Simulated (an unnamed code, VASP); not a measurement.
**Cross-check of MgB2 between VASP and the unnamed code**

Wanted: the spread between two codes on one cell, functional and k mesh. The cell is taken from a series of runs on this material, whose earlier steps may have relaxed, scaled, displaced or heated it; both programs get it as it stands.

Calculated with the unnamed code; plane waves, with VASP 6.6.1 beside it; PBE.

**1. The structure**

It takes space group P6/mmm (No. 191, hexagonal). Conventional cell: a = 3.079 Å, b = 3.079 Å, c = 3.514 Å, α = 90.00°, β = 90.00°, γ = 120.00°. Nearest to Mg lie 12 B at 2.50 Å. B has 3 B at 1.78 Å and 6 Mg at 2.50 Å nearest. Farther neighbours are not listed.

Coordinates:

```
Mg B
1.0
     3.07854    0.00000    0.00000
    -1.53927    2.66609    0.00000
     0.00000    0.00000    3.51387
Mg B
1 2
Direct
  0.00000 0.00000 0.00000
  0.33333 0.66667 0.50000
  0.66667 0.33333 0.50000
```

**2. VASP: relaxation of cell and atoms, PBE**

The relaxed volume is the usual yardstick between codes: in a stiff, nearly cubic crystal its relative difference is about their pressure difference at one cell divided by the bulk modulus.

Lines of VASP's logs that name or quote its potential files are left out.

The input, INCAR:

```
SYSTEM = MgB2
PREC = Accurate
ENCUT = 600
EDIFF = 1E-07
NELM = 120
ISMEAR = 1
SIGMA = 0.2
LREAL = .FALSE.
ALGO = Normal
GGA = PE
NBANDS = 10
LORBIT = 11
LWAVE = .FALSE.
LCHARG = .FALSE.
ISIF = 3
IBRION = 2
NSW = 80
EDIFFG = -0.005
LASPH = .TRUE.
GGA_COMPAT = .FALSE.
NELMIN = 4
```

The input, POSCAR:

```
MgB2
1.0
    3.0785360000      0.0000000000      0.0000000000
   -1.5392680000      2.6660910000      0.0000000000
    0.0000000000      0.0000000000      3.5138710000
Mg B
1 2
Direct
    0.0000000000      0.0000000000      0.0000000000
    0.3333333333      0.6666666667      0.5000000000
    0.6666666667      0.3333333333      0.5000000000
```

The input, KPOINTS:

```
Automatic mesh
0
Gamma
12 12 8
0 0 0
```

The projector-augmented-wave data sets are Mg and B (PBE family, release 64).

The run is started by

```sh
$ mpirun -np 1 vasp_std
```

Numbers of over 12 decimals in the logs are rounded to 6 here.

What it wrote:

```text
[banner, memory and clock lines left out]
running    1 mpi-ranks, on    1 nodes
 distrk:  each k-point on    1 cores,    1 groups
 distr:  one band on    1 cores,    1 groups

 POSCAR found type information on POSCAR MgB
 POSCAR found :  2 types and       3 ions
 LDA part: xc-table for (Slater+PW92), standard interpolation
 POSCAR, INCAR and KPOINTS ok, starting setup
 FFT: planning ... GRIDC
 FFT: planning ... GRID_SOFT
 FFT: planning ... GRID
 WAVECAR not read
 entering main loop
       N       E                     dE             d eps       ncg     rms          rms(c)
DAV:   1     0.673744490870E+01    0.67374E+01   -0.40948E+03  2020   0.756E+02
DAV:   2    -0.163557473256E+02   -0.23093E+02   -0.21737E+02  2492   0.116E+02
DAV:   3    -0.170097003094E+02   -0.65395E+00   -0.65146E+00  2530   0.169E+01
DAV:   4    -0.170114207762E+02   -0.17205E-02   -0.17202E-02  2492   0.877E-01
DAV:   5    -0.170114240343E+02   -0.32581E-05   -0.32581E-05  2338   0.378E-02    0.525E+00
DAV:   6    -0.155813726714E+02    0.14301E+01   -0.19497E+00  2116   0.682E+00    0.252E+00
DAV:   7    -0.153278954308E+02    0.25348E+00   -0.10380E+00  2160   0.494E+00    0.754E-01
DAV:   8    -0.153309684185E+02   -0.30730E-02   -0.87784E-02  2088   0.177E+00    0.342E-01
DAV:   9    -0.153240765889E+02    0.68918E-02   -0.18280E-02  2070   0.660E-01    0.575E-02
DAV:  10    -0.153240568930E+02    0.19696E-04   -0.73125E-04  2452   0.172E-01    0.214E-02
DAV:  11    -0.153240545383E+02    0.23547E-05   -0.38510E-05  2182   0.395E-02    0.438E-03
DAV:  12    -0.153240534473E+02    0.10910E-05   -0.60092E-06  2154   0.124E-02    0.148E-03
DAV:  13    -0.153240534087E+02    0.38640E-07   -0.25895E-07  2200   0.319E-03
   1 F= -.15324053E+02 E0= -.15323596E+02  d E =-.153241E+02
[...]
2 F= -.15324102E+02 E0= -.15323652E+02  d E =-.483094E-04
[...]
3 F= -.15324104E+02 E0= -.15323653E+02  d E =-.505194E-04
 curvature:  -0.41 expect dE=-0.366E-05 dE for cont linesearch -0.769E-08
 trial: gam= 0.08687 g(F)=  0.227E-44 g(S)=  0.899E-05 ort =-0.151E-05 (trialstep = 0.965E+00)
 search vector abs. value=  0.964E-05
 bond charge predicted
       N       E                     dE             d eps       ncg     rms          rms(c)
DAV:   1    -0.153241126371E+02   -0.86361E-05   -0.12701E-04  2164   0.733E-02    0.699E-03
DAV:   2    -0.153241097347E+02    0.29025E-05   -0.59845E-06  2362   0.141E-02    0.273E-03
DAV:   3    -0.153241092549E+02    0.47973E-06   -0.15751E-06  2154   0.613E-03    0.591E-04
DAV:   4    -0.153241092269E+02    0.28018E-07   -0.57530E-08  1172   0.168E-03
   4 F= -.15324109E+02 E0= -.15323670E+02  d E =-.529887E-05
 trial-energy change:   -0.000005  1 .order   -0.000005   -0.000009   -0.000002
 step:   1.3237(harm=  1.3237)  dis= 0.00000  next Energy=   -15.324110 (dE=-0.587E-05)
 reached required accuracy - stopping structural energy minimisation
```

From OUTCAR (step 2):

```text
ion  position               nearest neighbor table
   1  0.000  0.000  0.000-   2 2.50   3 2.50   2 2.50   3 2.50   3 2.50   3 2.50   2 2.50   2 2.50
                             3 2.50   3 2.50   2 2.50   2 2.50
   2  0.333  0.667  0.500-   3 1.78   3 1.78   3 1.78   1 2.50   1 2.50   1 2.50   1 2.50   1 2.50
                             1 2.50
   3  0.667  0.333  0.500-   2 1.78   2 1.78   2 1.78   1 2.50   1 2.50   1 2.50   1 2.50   1 2.50
                             1 2.50

  LATTYP: Found a hexagonal cell.
 ALAT       =     3.0785360000
 C/A-ratio  =     1.1414097480

 Subroutine GETGRP returns: Found 24 space group operations
 (whereof 24 operations were pure point group operations)

The static configuration has the point symmetry D_6h.

 Found     95 irreducible k-points:

   k-points           NKPTS =     95   k-points in BZ     NKDIM =     95   number of bands    NBANDS=     10

   dimension x,y,z NGX =    28 NGY =   28 NGZ =   28
   dimension x,y,z NGXF=    56 NGYF=   56 NGZF=   56

   ENCUT  =  600.0 eV  44.10 Ry    6.64 a.u.   6.15  6.15  7.02*2*pi/ulx,y,z

   NELECT =       8.0000    total number of electrons

 k-points in reciprocal lattice and weights: Automatic mesh
   0.00000000  0.00000000  0.00000000       0.001
   0.08333333  0.00000000  0.00000000       0.005
   0.16666667  0.00000000  0.00000000       0.005
   0.25000000  0.00000000  0.00000000       0.005
   0.33333333  0.00000000  0.00000000       0.005
   0.41666667  0.00000000  0.00000000       0.005
   0.50000000  0.00000000  0.00000000       0.003
   0.08333333  0.08333333  0.00000000       0.005
   0.16666667  0.08333333  0.00000000       0.010
[...]
0.33333333  0.25000000  0.50000000       0.010
   0.33333333  0.33333333  0.50000000       0.002

 average (electrostatic) potential at core
       1 -35.7093       2 -26.1132       3 -26.1132

 E-fermi :   5.3425

 k-point     1 :       0.0000    0.0000    0.0000
  band No.  band energies     occupation
      1      -7.1399      2.00000
      2       2.3855      2.00000
      3       5.6877     -0.03485
      4       5.6877     -0.03485
      5       7.0192     -0.00000
      6      11.6516      0.00000
      7      11.6516      0.00000
    ...

 k-point     2 :       0.0833    0.0000    0.0000
  band No.  band energies     occupation
      1      -7.0188      2.00000
      2       2.5036      2.00000
      3       5.0734      2.06712
      4       5.4020      0.51984
      5       7.1266     -0.00000
      6      11.5681      0.00000
      7      12.1823      0.00000
      8      13.7433      0.00000
      9      14.8928      0.00000
    ...

 k-point     3 :       0.1667    0.0000    0.0000
  band No.  band energies     occupation
      1      -6.6570      2.00000
      2       2.8552      2.00000
      3       3.6383      2.00000
      4       4.7737      2.00043
      5       7.4575     -0.00000
      6      11.1817      0.00000
      7      13.5348      0.00000
      8      13.7415      0.00000
      9      14.3952      0.00000
    ...

  Total        0.0036636      0.0036636     -0.0040238      0.0000000     -0.0000000     -0.0000000
  in kB        0.2039302      0.2039303     -0.2239819      0.0000000     -0.0000000     -0.0000000
  external PRESSURE =       0.0612929 kB  Pullay stress =       0.0000000 kB

  energy-cutoff  :      600.00
  volume of cell :       28.78
      direct lattice vectors                 reciprocal lattice vectors
     3.077215565 -0.000000000 -0.000000000     0.324969109  0.187620959  0.000000000
    -1.538607783  2.664947469  0.000000000     0.000000000  0.375241918  0.000000000
    -0.000000000 -0.000000000  3.509823537     0.000000000 -0.000000000  0.284914609

 POSITION                                       TOTAL-FORCE (eV/Angst)
 -----------------------------------------------------------------------------------
     -0.00000     -0.00000      3.50982        -0.000000      0.000000     -0.000000
     -0.00000      1.77663      1.75491         0.000000     -0.000000      0.000000
      1.53861      0.88832      1.75491        -0.000000      0.000000     -0.000000
 -----------------------------------------------------------------------------------
    total drift:                               -0.000000      0.000000     -0.000000

  FREE ENERGIE OF THE ION-ELECTRON SYSTEM (eV)
  ---------------------------------------------------
  free  energy   TOTEN  =       -15.3241092269 eV

  energy  without entropy=      -15.3227912492  energy(sigma->0) =      -15.32366990

 reached required accuracy - stopping structural energy minimisation

 total charge
# of ion       s       p       d       tot
------------------------------------------
    1        0.159   0.178   0.057   0.394
    2        0.688   1.237   0.000   1.925
    3        0.688   1.237   0.000   1.925
--------------------------------------------------
tot          1.535   2.653   0.057   4.245

[... 3 further parts left out ...]
```

The run keeps the 24 symmetry operations of its start, so it cannot find a distortion of lower symmetry.

**3. The unnamed code: relaxation of cell and atoms, PBE**

The unnamed code runs on its default PAW (the set named soft_2) files.

The same cell, functional, mesh and smearing now go to the unnamed code, which takes its cutoff from its data sets.

The input, input.yaml:

```yaml
crystal:
  lattice:
    - [3.0785362421, 0.0, 0.0]
    - [-1.539268121, 2.6660905921, 0.0]
    - [0.0, 0.0, 3.5138705568]
  atoms:
    - { symbol: Mg, position: [0.0, 0.0, 0.0] }
    - { symbol: B, position: [0.3333333333, 0.6666666667, 0.5] }
    - { symbol: B, position: [0.6666666667, 0.3333333333, 0.5] }
kpoints:
  mp_grid: { grid: [12, 12, 8] }
hamiltonian:
  xc: pbe
scf:
  occupations: { method: methfessel_paxton, width: 0.2 }
output:
  forces: true
  stress: true
  eigenvalues: true
relax:
  adjacent_minimum: "off"
  f_tol: 0.001
  max_steps: 60
  cell: { stress_tol: 0.01 }
```

The run is started by

```sh
$ dft run input.yaml --threads 8 --pin off --max-ram 16384MiB --backend cpu --events-out ev --progress --plain --runs-dir out
```

What it wrote:

```text
Engine: dft, aarch64-unknown-linux-gnu
Pseudopotentials: kind: paw
Pseudopotential: Mg, paw, valence charge 10, recommended cutoff 420 eV (normal), Mg.paw
Pseudopotential: B, paw, valence charge 3, recommended cutoff 420 eV (normal), B.paw
Functional definition: PBE
  parameter kappa = 0.804
  parameter beta = 0.066725
  exchange = pbe_x(kappa = kappa, mu = beta*pi^2/3)
  correlation = pbe_c(beta = beta)
Crystal: 3 atoms, lattice volume = 28.841 Å³
Basis set: ecut = 420 eV, 563 PW (Γ), exchange–correlation on 48×48×48 points (8 copies of the dense FFT grid, shifted against one another)
Bands: 12, of which v1, the nominal top of the filled ones, is band 8 counted from 1 (7 counted from 0)
Symmetry: 24 space group operations
Space group: P6/mmm (ITA 191), of the structure as read, at distance tolerance 3.1e-5 Å
k-points: 95 of 1152
Non-local potential: Mg, projectors of the file, l = 0: 3, l = 1: 2, l = 2: 1
Non-local potential: B, projectors of the file, l = 0: 2, l = 1: 2, l = 2: 1
PAW form: soft (Blöchl's): semilocal exchange-correlation on the pseudo side does not see the compensation charge
PAW one-centre angular grid: Mg, 110 points (default); XC on 64 Gauss nodes
PAW one-centre angular grid: B, 110 points (default); XC on 64 Gauss nodes
Initial density: superposition of atomic densities (neutral atoms: chi_scale 0, normalization atom), corrected by the library's trained network
Initial wavefunctions: pseudopotential atomic-orbital guess
Functional: x = pbe(κ = 0.804, μ = 0.219515), c = pbe(β = 0.066725)
SCF iter   1: F=—  HF=-2236.020415 eV  |F-HF|=—  |Δ(HF+E_count)|=         —  Δρ=1.33e-3  dr2=2.68e-4  ethr=1.77e-3  ⟨swp⟩=5.0  Hψ=5969  notcnv=0
preconditioner: auto → none  [metal: Δε(μ)=0.070 eV  Ē_g=11.192 eV  σ=0.200 eV  W_gap=0.28  n_scr=8 (ndim 8)  ℏωp=19.6 eV  f_vac=0.000  D(μ)=0.82/eV (n_scr^D=2)  sad-step TF]
SCF iter   2: F=—  HF=-2236.021323 eV  |F-HF|=—  |Δ(HF+E_count)|=   9.09e-4  S|Δr|=    0.00e0  Δρ=7.92e-4  dr2=1.04e-4  ethr=1.68e-6  ⟨swp⟩=2.6  Hψ=2719  notcnv=0
SCF iter   3: F=—  HF=-2236.021363 eV  |F-HF|=—  |Δ(HF+E_count)|=   3.99e-5  S|Δr|=    0.00e0  Δρ=2.66e-4  dr2=6.94e-6  ethr=6.52e-7  ⟨swp⟩=2.6  Hψ=1987  notcnv=0
SCF iter   4: F=—  HF=-2236.021381 eV  |F-HF|=—  |Δ(HF+E_count)|=   1.74e-5  S|Δr|=    0.00e0  Δρ=1.03e-4  dr2=1.44e-6  ethr=4.34e-8  ⟨swp⟩=2.1  Hψ=1661  notcnv=0
SCF iter   5: F=—  HF=-2236.021380 eV  |F-HF|=—  |Δ(HF+E_count)|=   8.92e-7  S|Δr|=    0.00e0  Δρ=4.74e-5  dr2=1.86e-7  ethr=8.98e-9  ⟨swp⟩=2.5  Hψ=1919  notcnv=0
SCF iter   6: F=-2236.021380 eV  HF=-2236.021380 eV  |F-HF|=6.57e-8  |Δ(HF+E_count)|=   1.30e-7  S|Δr|=    0.00e0  Δρ=1.80e-5  dr2=3.65e-8  ethr=6.25e-10  ⟨swp⟩=5.0  Hψ=5249  notcnv=0
SCF 1 converged in 6 iterations: F = -2236.021380 eV  dr2 = 3.65e-8
  greatest PAW one-centre occupation: 1.000 electrons in one spin orbital (limit 2), on the Mg atom at site 0 (counted from 0), in its partial waves of l = 0
relax step   1: F+E_penalty+E_count = -2236.02137962 eV  Δ(F+E_penalty+E_count) = +0.000e0 eV  max|allowed force component| = 1.295e-16 eV/Å  Δτ_max = 0.0000 Å  P = -0.004 GPa  Ω = 28.841 Å³  (6 SCF iters, dr2 threshold 1.00e-7 eV, accepted)
[...]
relax step   2: F+E_penalty+E_count = -2236.02138000 eV  Δ(F+E_penalty+E_count) = -3.822e-7 eV  max|allowed force component| = 8.635e-17 eV/Å  Δτ_max = 0.0000 Å  P = -0.003 GPa  Ω = 28.843 Å³  energy of the carried Pulay correction = -1.268e-6 eV  (2 SCF iters, dr2 threshold 6.36e-9 eV, accepted)
[...]
relax step   3: F+E_penalty+E_count = -2236.02138056 eV  Δ(F+E_penalty+E_count) = -5.578e-7 eV  max|allowed force component| = 1.172e-16 eV/Å  Δτ_max = 0.0000 Å  P = -0.003 GPa  Ω = 28.843 Å³  stress off target by 6.34e-3 GPa  SCF on the basis re-selected at this cell (its energy is not comparable with the rows above)  (5 SCF iters)
basis re-selected at this cell: Δ(F+E_penalty+E_count) = -5.578e-7 eV, ΔP = -0.000 GPa vs the last step (what re-selecting the basis moved, of the pressure what is left beyond the Pulay correction that the steps carried, after the strain that the cell walked since its last selection, with what the two solves' SCF thresholds leave and, on support functions, any second-order correction that the steps lacked; it is no m [...]
SCF converged after 5 iterations
Stability not checked: this state was not tested for a lower state beside it, because cold or Methfessel-Paxton smearing, or corrected tetrahedra, fill the levels in a way that the test cannot read (fill_not_monotonic; see scf.lower_state_search)
Free energy (F): -2236.021381 eV
Harris-Foulkes:  -2236.021381 eV  (|F-HF|=9.09e-13)
Internal energy: -2236.019937 eV  (E = F + TS)
E sigma→0 (E₀):  -2236.021020 eV
Entropy (-TS):   -0.001444 eV (-0.481 meV/atom)
Fermi energy:    9.322484 eV
--- Per-component energies (eV) ---
  E_band       = -292.396042
  E_kinetic    = 174.025752
  E_local      = -1518.221658  (includes V_loc(G=0)·N_el)
  E_nonlocal   = 118.077795
  E_hartree    = 540.413121
  E_xc         = -94.230441
  E_vxc        = -115.020620  (∫ρ·V_xc dr)
  E_paw        = -448.967936  (= ΣΔE_a)
  E_vpaw       = -32.083552  (= ΣTr[D̂ρ^β])
  E_aug_tail   = -0.000012  (compensation charges beyond the density's cutoff)
  E_ewald      = -1007.116559
  E_smearing   = -0.001444  (= −TS)
  E_closure    = 0.000000  (closes the sum)
  Σ components = -2236.021381   (vs F -2236.021381, Δ=0.00e0)
--- Forces (eV/Å), atoms counted from 1 ---
  atom   1  Mg     0.00000000    -0.00000000     0.00000000
  atom   2  B     -0.00000000     0.00000000     0.00000000
  atom   3  B      0.00000000     0.00000000     0.00000000
  max |Σ_I F_I| component: 3.70e-17 eV/Å
--- Stress (GPa, compression-positive) ---
       -0.006344      -0.000000       0.000000
       -0.000000      -0.006344       0.000000
        0.000000       0.000000       0.003835
  P = ⅓ Tr σ = -0.0030 GPa (-0.030 kbar)
--- Band table (eV; the first three rows and the last of 95) ---
  k-point 0: bands = [... 4 lower, -3.1469, 6.3656, 9.6691, 9.6691, 10.9792, 15.6325, 15.6325, 17.4352]
  k-point 1: bands = [... 4 lower, -3.0114, 5.3965, 9.7206, 9.7206, 12.2651, 15.6768, 15.6768, 17.4116]
  k-point 2: bands = [... 4 lower, -2.6319, 3.7750, 9.8503, 9.8503, 14.8264, 15.7894, 15.7894, 17.3551]
  k-point 94: bands = [... 4 lower, 2.9266, 2.9266, 4.1199, 7.2942, 7.2942, 12.9003, 20.9917, 21.2515]
--- Relaxed structure (2 steps of the walk, 2 accepted, 1 SCFs on fresh bases) ---
  F+E_penalty+E_count = -2236.02138056 eV   max|allowed force component| = 1.172e-16 eV/Å   (the final SCF, on the basis selected at the relaxed cell)
  cell:  # Å, volume = 28.8426 Å³
    - [3.078295, -2.886522431692857e-11, 0.0]
    - [-1.539148, 2.665882, 0.0]
    - [0.0, 0.0, 3.514654]
  atoms:
    - { symbol: Mg, position: [0, 0, 0.0] }
    - { symbol: B, position: [0.333333, 0.666667, 0.500000] }
    - { symbol: B, position: [0.666667, 0.333333, 0.500000] }
```

Elapsed: 0.96 s, on 8 threads of Arm Neoverse V2, shared host; peak memory 0.33 GiB.

**4. Side by side**

Known differences besides the potentials themselves: the data sets hold 16 valence electrons in the unnamed code (on its default PAW (the set named soft_2) files) and 8 in VASP; the cutoff is 420 eV in the unnamed code and 600 eV in VASP; the unnamed code adds a Pulay correction to the stress that steers its cell, VASP none. Total energies have different zeros and are not compared.

Both answers:

```
                                         quantity  unnamed  VASP  difference
                                      volume (Å³)   28.84  28.78     +0.21 %
edge a after relaxation, in the typed setting (Å)   3.078  3.077     +0.04 %
edge c after relaxation, in the typed setting (Å)   3.515  3.510     +0.14 %
```

**5. What came out**

* difference in volume (relaxation of cell and atoms, PBE): 0.21 %

The difference in volume is 0.21 % (relaxation of cell and atoms, PBE), within the 1.2 % picked in this series as the mark of a large difference, as far as the stopping tolerances let one tell. The data sets hold unlike numbers of valence electrons (16 in the unnamed code and 8 in VASP), so part of the differences may come from the potentials. How closely two codes agree says nothing of how well the functional describes the real material.

[Lines on the potential files, build, host, timing and source positions are cut from VASP's logs without a mark.]

[Logs are printed without paths, hosts, clocks, repeated set-up lines and the standing remarks that a program may print on its own settings, such as how far it seeks lower states.]

[Hosts, paths, dates, database ids (printed as entryN), source tags and the programs' standing remarks are cut or masked in the printed files.]

[VASP runs that did not converge can be left out without a line of their own.]
